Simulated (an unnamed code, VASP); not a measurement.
# SbAs: VASP beside the unnamed code

One calculation is typed for both programs; each brings its own data sets and cutoff. How far apart do they land? The cell is taken from a series of VASP runs on this material, whose earlier steps may have relaxed, scaled or displaced it; both programs get it as it stands.

Program: the unnamed code. Level of theory: plane waves, with VASP 6.6.1 beside it; band structure at LDA and band structure at LDA, spin-orbit coupling. Results are calculated unless marked as measured.

## 1. The structure

Symmetry: R-3m, No. 166, trigonal system. Conventional cell: a = 4.026 Å, b = 4.026 Å, c = 10.837 Å, α = 90.00°, β = 90.00°, γ = 120.00°. Nearest to Sb lie 6 As at 2.94 Å. Nearest to As lie 6 Sb at 2.94 Å. Farther neighbours are not listed.

## 2. VASP: band structure, LDA

A single point gives forces, pressure and levels at one fixed geometry, so differences don't come from the geometry; what else differs is listed under the comparison.

Lines of VASP's logs that name or quote its potential files are left out.

INCAR

```
SYSTEM = SbAs
PREC = Accurate
ENCUT = 400
EDIFF = 1E-06
NELM = 100
ISMEAR = 0
SIGMA = 0.02
LREAL = .FALSE.
ALGO = Normal
GGA = CA
NBANDS = 17
LORBIT = 11
LWAVE = .FALSE.
LCHARG = .FALSE.
KPAR = 4
ISIF = 2
```

POSCAR

```
SbAs
1.0
    2.0127501600      1.1620618460      3.6123330000
   -2.0127501600      1.1620618460      3.6123330000
    0.0000000000     -2.3241236930      3.6123330000
Sb As
1 1
Direct
    0.5000000000      0.5000000000      0.5000000000
    0.0000000000      0.0000000000      0.0000000000
```

KPOINTS

```
Automatic mesh
0
Gamma
12 12 12
0 0 0
```

KPOINTS_OPT

```
Line mode
24
Line-mode
Reciprocal
  0.00000000   0.00000000   0.00000000 GAMMA
  0.50000000   0.00000000   0.00000000 L

  0.50000000   0.00000000   0.00000000 L
  0.50000000   0.23565754  -0.23565754 B1

  0.76434246   0.50000000   0.23565754 B
  0.50000000   0.50000000   0.50000000 Z

  0.50000000   0.50000000   0.50000000 Z
  0.00000000   0.00000000   0.00000000 GAMMA

  0.00000000   0.00000000   0.00000000 GAMMA
  0.36782877   0.00000000  -0.36782877 X

  0.63217123   0.36782877   0.00000000 Q
  0.50000000   0.50000000   0.00000000 F

  0.50000000   0.50000000   0.00000000 F
  0.63217123   0.63217123   0.23565754 P1

  0.63217123   0.63217123   0.23565754 P1
  0.50000000   0.50000000   0.50000000 Z

  0.50000000   0.00000000   0.00000000 L
  0.76434246   0.36782877   0.36782877 P
```

PAW data sets: Sb and As (LDA family, release 64).

On the command line:

```sh
$ mpirun -np 4 vasp_std
```

Numbers of over 12 decimals in the logs are rounded to 6 here.

What it wrote:

```text
[banner, memory and clock lines left out]
running    4 mpi-ranks, on    1 nodes
 distrk:  each k-point on    1 cores,    4 groups
 distr:  one band on    1 cores,    1 groups

 POSCAR found type information on POSCAR SbAs
 POSCAR found :  2 types and       2 ions
 LDA part: xc-table for (Slater(with rela. corr.)+CA(PZ))
 , standard interpolation
 POSCAR, INCAR and KPOINTS ok, starting setup
 FFT: planning ... GRIDC
 FFT: planning ... GRID_SOFT
 FFT: planning ... GRID
 WAVECAR not read
 entering main loop
       N       E                     dE             d eps       ncg     rms          rms(c)
DAV:   1     0.175570983483E+02    0.17557E+02   -0.31297E+03  6426   0.387E+02
DAV:   2    -0.900863416625E+01   -0.26566E+02   -0.25480E+02  8681   0.780E+01
DAV:   3    -0.101339035161E+02   -0.11253E+01   -0.11186E+01  7543   0.143E+01
DAV:   4    -0.101406881557E+02   -0.67846E-02   -0.67839E-02  8134   0.142E+00
DAV:   5    -0.101407515165E+02   -0.63361E-04   -0.63360E-04  7907   0.138E-01    0.291E+00
DAV:   6    -0.100628913643E+02    0.77860E-01   -0.34834E-01  7154   0.131E+00    0.170E+00
DAV:   7    -0.100612501687E+02    0.16412E-02   -0.14629E-02  7880   0.491E-01    0.784E-01
DAV:   8    -0.100598942939E+02    0.13559E-02   -0.15979E-03  7012   0.139E-01    0.688E-02
DAV:   9    -0.100598343190E+02    0.59975E-04   -0.39268E-04  7324   0.525E-02    0.390E-02
DAV:  10    -0.100598345762E+02   -0.25721E-06   -0.45340E-05  6899   0.243E-02    0.350E-03
DAV:  11    -0.100598343867E+02    0.18943E-06   -0.32222E-06  7118   0.702E-03
   1 F= -.10059834E+02 E0= -.10059750E+02  d E =-.168772E-03
 Start KPOINTS_OPT (optional k-point list driver)
k-point batch [1-189\216]
       N       E                     dE             ncg
DAV:   1     0.674915897464E+04   -0.37341E+05     6426
DAV:   2     0.180906717680E+04   -0.49401E+04     8747
DAV:   3     0.159276771846E+04   -0.21630E+03     7713
DAV:   4     0.159145487583E+04   -0.13128E+01     8100
DAV:   5     0.159144273514E+04   -0.12141E-01     8167
DAV:   6     0.159144255788E+04   -0.17726E-03     8104
DAV:   7     0.159144255501E+04   -0.28720E-05     6702
DAV:   8     0.159144255467E+04   -0.33330E-06     5557
k-point batch [190-216\216]
       N       E                     dE             ncg
DAV:   1     0.413744970409E+05   -0.65436E+04      918
DAV:   2     0.406721999000E+05   -0.70230E+03     1285
DAV:   3     0.406416006215E+05   -0.30599E+02     1044
DAV:   4     0.406414074175E+05   -0.19320E+00     1180
DAV:   5     0.406414054760E+05   -0.19415E-02     1065
DAV:   6     0.406414054465E+05   -0.29509E-04     1187
DAV:   7     0.406414054460E+05   -0.48496E-06      882
```

Hardware: 4 MPI ranks of Intel Xeon Platinum 8259CL at 2.50GHz (Skylake/Cascade Lake), shared host.

From OUTCAR (step 2):

```text
ion  position               nearest neighbor table
   1  0.500  0.500  0.500-   2 2.94   2 2.94   2 2.94   2 2.94   2 2.94   2 2.94
   2  0.000  0.000  0.000-   1 2.94   1 2.94   1 2.94   1 2.94   1 2.94   1 2.94

  LATTYP: Found a trigonal (rhomboedric) cell.
 ALAT       =     4.2954045960
 COS(alpha) =     0.5608614332

 Subroutine GETGRP returns: Found 12 space group operations
 (whereof 12 operations were pure point group operations)

The static configuration has the point symmetry D_3d.

 Found    189 irreducible k-points:

   k-points           NKPTS =    189   k-points in BZ     NKDIM =    189   number of bands    NBANDS=     17

   dimension x,y,z NGX =    28 NGY =   28 NGZ =   28
   dimension x,y,z NGXF=    56 NGYF=   56 NGZF=   56

   ENCUT  =  400.0 eV  29.40 Ry    5.42 a.u.   7.00  7.00  7.00*2*pi/ulx,y,z

   NELECT =      10.0000    total number of electrons

 k-points in reciprocal lattice and weights: Automatic mesh
   0.00000000  0.00000000  0.00000000       0.001
   0.08333333 -0.00000000  0.00000000       0.003
   0.16666667 -0.00000000  0.00000000       0.003
   0.25000000 -0.00000000  0.00000000       0.003
   0.33333333 -0.00000000 -0.00000000       0.003
   0.41666667 -0.00000000  0.00000000       0.003
   0.50000000 -0.00000000  0.00000000       0.002
   0.08333333  0.08333333  0.00000000       0.003
   0.16666667  0.08333333  0.00000000       0.007
[...]
-0.41666667  0.50000000  0.41666667       0.003
   0.50000000  0.50000000  0.50000000       0.001

 average (electrostatic) potential at core
       1 -87.5895       2 -51.8241

 E-fermi :   6.2796

 k-point     1 :       0.0000    0.0000    0.0000
  band No.  band energies     occupation
      1      -7.0706      2.00000
      2       1.0350      2.00000
      3       3.8533      2.00000
      4       5.0297      2.00000
      5       5.0297      2.00000
      6       9.8018      0.00000
      7       9.8018      0.00000
      8      10.2348      0.00000
      9      11.0509      0.00000
     10      12.1677      0.00000
    ...

 k-point     2 :       0.0833   -0.0000    0.0000
  band No.  band energies     occupation
      1      -6.9875      2.00000
      2       0.7404      2.00000
      3       3.9332      2.00000
      4       5.0267      2.00000
      5       5.0775      2.00000
      6       9.4268      0.00000
      7       9.4390      0.00000
      8       9.8255      0.00000
      9      11.2767      0.00000
     10      11.9444      0.00000
    ...

 k-point     3 :       0.1667   -0.0000    0.0000
  band No.  band energies     occupation
      1      -6.7400      2.00000
      2       0.0004      2.00000
      3       4.0821      2.00000
      4       5.0312      2.00000
      5       5.2191      2.00000
      6       8.5788      0.00000
      7       8.6667      0.00000
      8       9.0389      0.00000
      9      11.7075      0.00000
     10      11.9597      0.00000
    ...

  Total       -1.2779240     -1.2779240     -2.4296155      0.0000000      0.0000000      0.0000000
  in kB      -40.3884773    -40.3884773    -76.7874054      0.0000000      0.0000000      0.0000000
  external PRESSURE =     -52.5214533 kB  Pullay stress =       0.0000000 kB

  energy-cutoff  :      400.00
  volume of cell :       50.69
      direct lattice vectors                 reciprocal lattice vectors
     2.012750160  1.162061846  3.612333000     0.248416326  0.143423233  0.092276469
    -2.012750160  1.162061846  3.612333000    -0.248416326  0.143423233  0.092276469
     0.000000000 -2.324123693  3.612333000     0.000000000 -0.286846466  0.092276469

 POSITION                                       TOTAL-FORCE (eV/Angst)
 -----------------------------------------------------------------------------------
      0.00000     -0.00000      5.41850         0.000000      0.000000      0.000000
      0.00000      0.00000      0.00000        -0.000000     -0.000000     -0.000000
 -----------------------------------------------------------------------------------
    total drift:                                0.000000      0.000000      0.000000

  FREE ENERGIE OF THE ION-ELECTRON SYSTEM (eV)
  ---------------------------------------------------
  free  energy   TOTEN  =       -10.0598343867 eV

  energy  without entropy=      -10.0596656144  energy(sigma->0) =      -10.05975000

 total charge
# of ion       s       p       d       tot
------------------------------------------
    1        1.244   1.057   0.047   2.348
    2        1.302   1.352   0.033   2.688
--------------------------------------------------
tot          2.546   2.409   0.080   5.036

[... 3 further parts left out ...]
```

The run ends at a pressure of -5.25 GPa.

## 3. The unnamed code: band structure, LDA

The unnamed code runs on its default PAW (the set named soft_2) files.

The same cell, functional (in two slightly different forms), mesh and smearing now go to the unnamed code, which takes its cutoff from its data sets.

input.yaml

```yaml
crystal:
  lattice:
    - [2.01275016, 1.162061846, 3.612333]
    - [-2.01275016, 1.162061846, 3.612333]
    - [0.0, -2.324123693, 3.612333]
  atoms:
    - { symbol: Sb, position: [0.5, 0.5, 0.5] }
    - { symbol: As, position: [0.0, 0.0, 0.0] }
hamiltonian:
  xc: lda
  pseudopotentials: { kind: paw }
kpoints:
  mp_grid: { grid: [12, 12, 12] }
  band_path:
    path:
      - [0.0, 0.0, 0.0]
      - [0.15217, 0.0, 0.0]
      - [0.30435, 0.0, 0.0]
      - [0.47826, 0.0, 0.0]
      - [0.5, 0.05123, -0.05123]
      - [0.5, 0.1332, -0.1332]
      - [0.5, 0.20492, -0.20492]
      - [0.72986, 0.5, 0.27014]
      - [0.63792, 0.5, 0.36208]
      - [0.55747, 0.5, 0.44253]
      - [0.45652, 0.45652, 0.45652]
      - [0.30435, 0.30435, 0.30435]
      - [0.15217, 0.15217, 0.15217]
      - [0.0, 0.0, 0.0]
      - [0.11195, 0.0, -0.11195]
      - [0.23989, 0.0, -0.23989]
      - [0.35184, 0.0, -0.35184]
      - [0.59769, 0.40231, 0.0]
      - [0.55747, 0.44253, 0.0]
      - [0.51724, 0.48276, 0.0]
      - [0.52299, 0.52299, 0.04098]
      - [0.56321, 0.56321, 0.11271]
      - [0.60918, 0.60918, 0.19467]
      - [0.62068, 0.62068, 0.25864]
      - [0.58045, 0.58045, 0.3391]
      - [0.53448, 0.53448, 0.43104]
      - [0.5, 0.0, 0.0]
      - [0.59195, 0.12794, 0.12794]
      - [0.6724, 0.23989, 0.23989]
      - [0.76434, 0.36783, 0.36783]
    npoints: 1
scf:
  occupations: { method: gaussian, width: 0.02 }
  n_extra_bands: 7
output:
  forces: true
  stress: true
  eigenvalues: true
```

On the command line:

```sh
$ dft run input.yaml --threads 2 --pin off --max-ram 4608MiB --backend cpu --events-out ev --progress --plain --runs-dir out
```

What it wrote:

```text
scf.n_extra_bands = 7 over 15 filled bands (N_el = 30.0): the run solves 22 bands
Engine: dft, aarch64-unknown-linux-gnu
Pseudopotentials: kind: paw
Pseudopotential: Sb, paw, valence charge 15, recommended cutoff 420 eV (normal), Sb.paw
Pseudopotential: As, paw, valence charge 15, recommended cutoff 420 eV (normal), As.paw
Functional definition: SPW92
  exchange = slater_x
  correlation = pw_c
Crystal: 2 atoms, lattice volume = 50.694 Å³
Basis set: ecut = 420 eV, 1003 PW (Γ)
Bands: 22, of which v1, the nominal top of the filled ones, is band 15 counted from 1 (14 counted from 0)
Symmetry: 12 space group operations
Space group: R-3m (ITA 166), of the structure as read, at distance tolerance 3.7e-5 Å
k-points: 189 of 1728
Non-local potential: Sb, projectors of the file, l = 0: 2, l = 1: 2, l = 2: 2, l = 3: 2
Non-local potential: As, projectors of the file, l = 0: 2, l = 1: 2, l = 2: 3, l = 3: 1
PAW form: soft (Blöchl's): semilocal exchange-correlation on the pseudo side does not see the compensation charge
PAW frozen core: Sb, regenerated for the run's functional, and the local potential with it (the file was generated under x = pbe(κ = 0.804, μ = 0.219515), c = pbe(β = 0.066725))
PAW frozen core: As, regenerated for the run's functional, and the local potential with it (the file was generated under x = pbe(κ = 0.804, μ = 0.219515), c = pbe(β = 0.066725))
PAW one-centre angular grid: Sb, 590 points (default); XC on 64 Gauss nodes
PAW one-centre angular grid: As, 590 points (default); XC on 64 Gauss nodes
Initial density: superposition of atomic densities (neutral atoms: chi_scale 0, normalization atom), corrected by the library's trained network
Initial wavefunctions: pseudopotential atomic-orbital guess
Functional: x = slater, c = lda
SCF iter   1: F=—  HF=-11109.334935 eV  |F-HF|=—  |Δ(HF+E_count)|=         —  Δρ=5.47e-3  dr2=9.54e-3  ethr=1.77e-3  ⟨swp⟩=6.5  Hψ=21306  notcnv=0  defer=1
preconditioner: auto → Kerker (q_TF=auto, 2.500 Å⁻¹)  [metal: Δε(μ)=0.007 eV  Ē_g=11.828 eV  σ=0.020 eV  W_gap=0.18  n_scr=14 (ndim 8)  ℏωp=16.5 eV  f_vac=0.001  D(μ)=0.87/eV (n_scr^D=2)]
SCF iter   2: F=—  HF=-11109.330853 eV  |F-HF|=—  |Δ(HF+E_count)|=   4.08e-3  Δρ=3.30e-3  dr2=3.06e-3  ethr=3.18e-5  ⟨swp⟩=2.0  Hψ=7054  notcnv=0  defer=443
preconditioner: auto → none  [insulator: Δε(μ)=0.019 eV  Ē_g=11.827 eV  σ=0.020 eV  W_gap=0.50  n_scr=14 (ndim 8)  ℏωp=16.5 eV  f_vac=0.001  D(μ)=0.82/eV (n_scr^D=0)  ε∞_Penn≈2.9]
SCF iter   3: F=—  HF=-11109.329969 eV  |F-HF|=—  |Δ(HF+E_count)|=   8.84e-4  Δρ=9.17e-4  dr2=9.03e-4  ethr=1.02e-5  ⟨swp⟩=2.0  Hψ=6470  notcnv=0  defer=443
SCF iter   4: F=—  HF=-11109.329679 eV  |F-HF|=—  |Δ(HF+E_count)|=   2.89e-4  Δρ=2.66e-4  dr2=3.96e-5  ethr=3.01e-6  ⟨swp⟩=2.9  Hψ=6813  notcnv=0  defer=443
SCF iter   5: F=—  HF=-11109.329671 eV  |F-HF|=—  |Δ(HF+E_count)|=   7.65e-6  Δρ=1.94e-4  dr2=1.20e-5  ethr=1.32e-7  ⟨swp⟩=2.0  Hψ=5596  notcnv=0  defer=443
SCF iter   6: F=—  HF=-11109.329663 eV  |F-HF|=—  |Δ(HF+E_count)|=   8.22e-6  Δρ=4.35e-5  dr2=6.05e-7  ethr=3.98e-8  ⟨swp⟩=2.0  Hψ=5637  notcnv=0  defer=443
SCF iter   7: F=-11109.329663 eV  HF=-11109.329663 eV  |F-HF|=2.73e-9  |Δ(HF+E_count)|=   4.41e-7  Δρ=1.80e-6  dr2=8.87e-10  ethr=3.33e-10  ⟨swp⟩=9.2  Hψ=21025  notcnv=0
SCF 1 converged in 7 iterations: F = -11109.329663 eV  dr2 = 8.87e-10
  greatest PAW one-centre occupation: 0.999 electrons in one spin orbital (limit 2), on the As atom at site 1 (counted from 0), in its partial waves of l = 2
NSCF: frozen V_eff on 30 k-points
SCF converged after 7 iterations
Free energy (F): -11109.329663 eV
Harris-Foulkes:  -11109.329663 eV  (|F-HF|=2.73e-9)
Internal energy: -11109.329513 eV  (E = F + TS)
E sigma→0 (E₀):  -11109.329588 eV
Entropy (-TS):   -0.000150 eV (-0.075 meV/atom)
Fermi energy:    9.961999 eV
--- Per-component energies (eV) ---
  E_band       = -404.847888
  E_kinetic    = 310.101235
  E_local      = -3217.930727  (includes V_loc(G=0)·N_el)
  E_nonlocal   = -299.749701
  E_hartree    = 1622.767918
  E_xc         = -216.577378
  E_vxc        = -176.505749  (∫ρ·V_xc dr)
  E_paw        = -6179.022319  (= ΣΔE_a)
  E_vpaw       = -266.299462  (= ΣTr[D̂ρ^β])
  E_aug_tail   = 0.000008  (compensation charges beyond the density's cutoff)
  E_ewald      = -3131.552603
  E_core_change = 2.634054  (= ΣΔE_core)
  E_smearing   = -0.000150  (= −TS)
  E_closure    = -0.000000  (closes the sum)
  Σ components = -11109.329663   (vs F -11109.329663, Δ=0.00e0)
--- Forces (eV/Å), atoms counted from 1 ---
  atom   1  Sb    -0.00000000     0.00000000    -0.00000000
  atom   2  As    -0.00000000     0.00000000     0.00000000
  max |Σ_I F_I| component: 1.67e-29 eV/Å
--- Stress (GPa, compression-positive) ---
       -4.153173       0.000000      -0.000000
       -0.000000      -4.153173       0.000000
        0.000000       0.000000      -7.822219
  P = ⅓ Tr σ = -5.3762 GPa (-53.762 kbar)
--- Band table (eV; the first three rows and the last of 189) ---
  k-point 0: bands = [... 11 lower, 4.6565, 7.5454, 8.7203, 8.7203, 13.4848, 13.4848, 13.9181, 14.8221, ... 3 higher]
  k-point 1: bands = [... 11 lower, 4.3674, 7.6244, 8.7174, 8.7646, 13.1103, 13.1266, 13.5136, 15.0516, ... 3 higher]
  k-point 2: bands = [... 11 lower, 3.6374, 7.7736, 8.7222, 8.8989, 12.2644, 12.3576, 12.7250, 15.4851, ... 3 higher]
  k-point 188: bands = [... 11 lower, -0.2887, 9.5246, 9.5246, 10.3124, 10.3124, 10.3614, 11.1670, 18.5478, ... 3 higher]
```

It took 7.6 s on 2 threads of Arm Neoverse V1, shared host; peak memory 0.51 GiB; 15 s of CPU time.

Reading the cycles: dr2 is the Hartree energy of the density residual (eV), the measure of convergence; HF is the Harris–Foulkes estimate of the energy, which meets the free energy F at convergence.

## 4. Differences

Known differences besides the potentials themselves: the two LDA forms differ slightly; the data sets hold 30 valence electrons in the unnamed code (default PAW (the set named soft_2) files) and 10 in VASP; the cutoff is 420 eV in the unnamed code and 400 eV in VASP; VASP's log shows a relativistic correction to its local exchange, the unnamed code's none. Total energies have different zeros and are not compared.

The two programs side by side:

```csv
quantity,unnamed code,VASP,difference
pressure (GPa),-5.38,-5.25,-0.12
```

Levels from 3 eV below to 2 eV above the Fermi level differ by 8 meV r.m.s. and 19 meV at most; each VASP level is matched to the nearest of the unnamed code, which flatters the figure a little. The unnamed code's pressure holds a Pulay correction of 0.04 GPa; VASP's holds none.

## 5. Further runs

Further runs change the set-up of one program: the unnamed code's method, potentials or start, or VASP's data sets, cutoff or form of LDA. The table gives the unnamed code less VASP for each quantity, since a change that brings one quantity closer may part another.

```csv
run,pressure (GPa)
as above,-0.12
The unnamed code's all-electron LAPW method,-0.10
```

The further unnamed-code run took 34 s on 2 threads of Arm Neoverse V1, shared host.

(Part 1 of 2 ends here.)

[Lines on the potential files, build, host, timing and source positions are cut from VASP's logs without a mark.]

[Logs are printed without paths, hosts, clocks, repeated set-up lines and the standing remarks that a program may print on its own settings, such as how far it seeks lower states.]

[Hosts, paths, dates, database ids (printed as entryN), source tags and the programs' standing remarks are cut or masked in the printed files.]
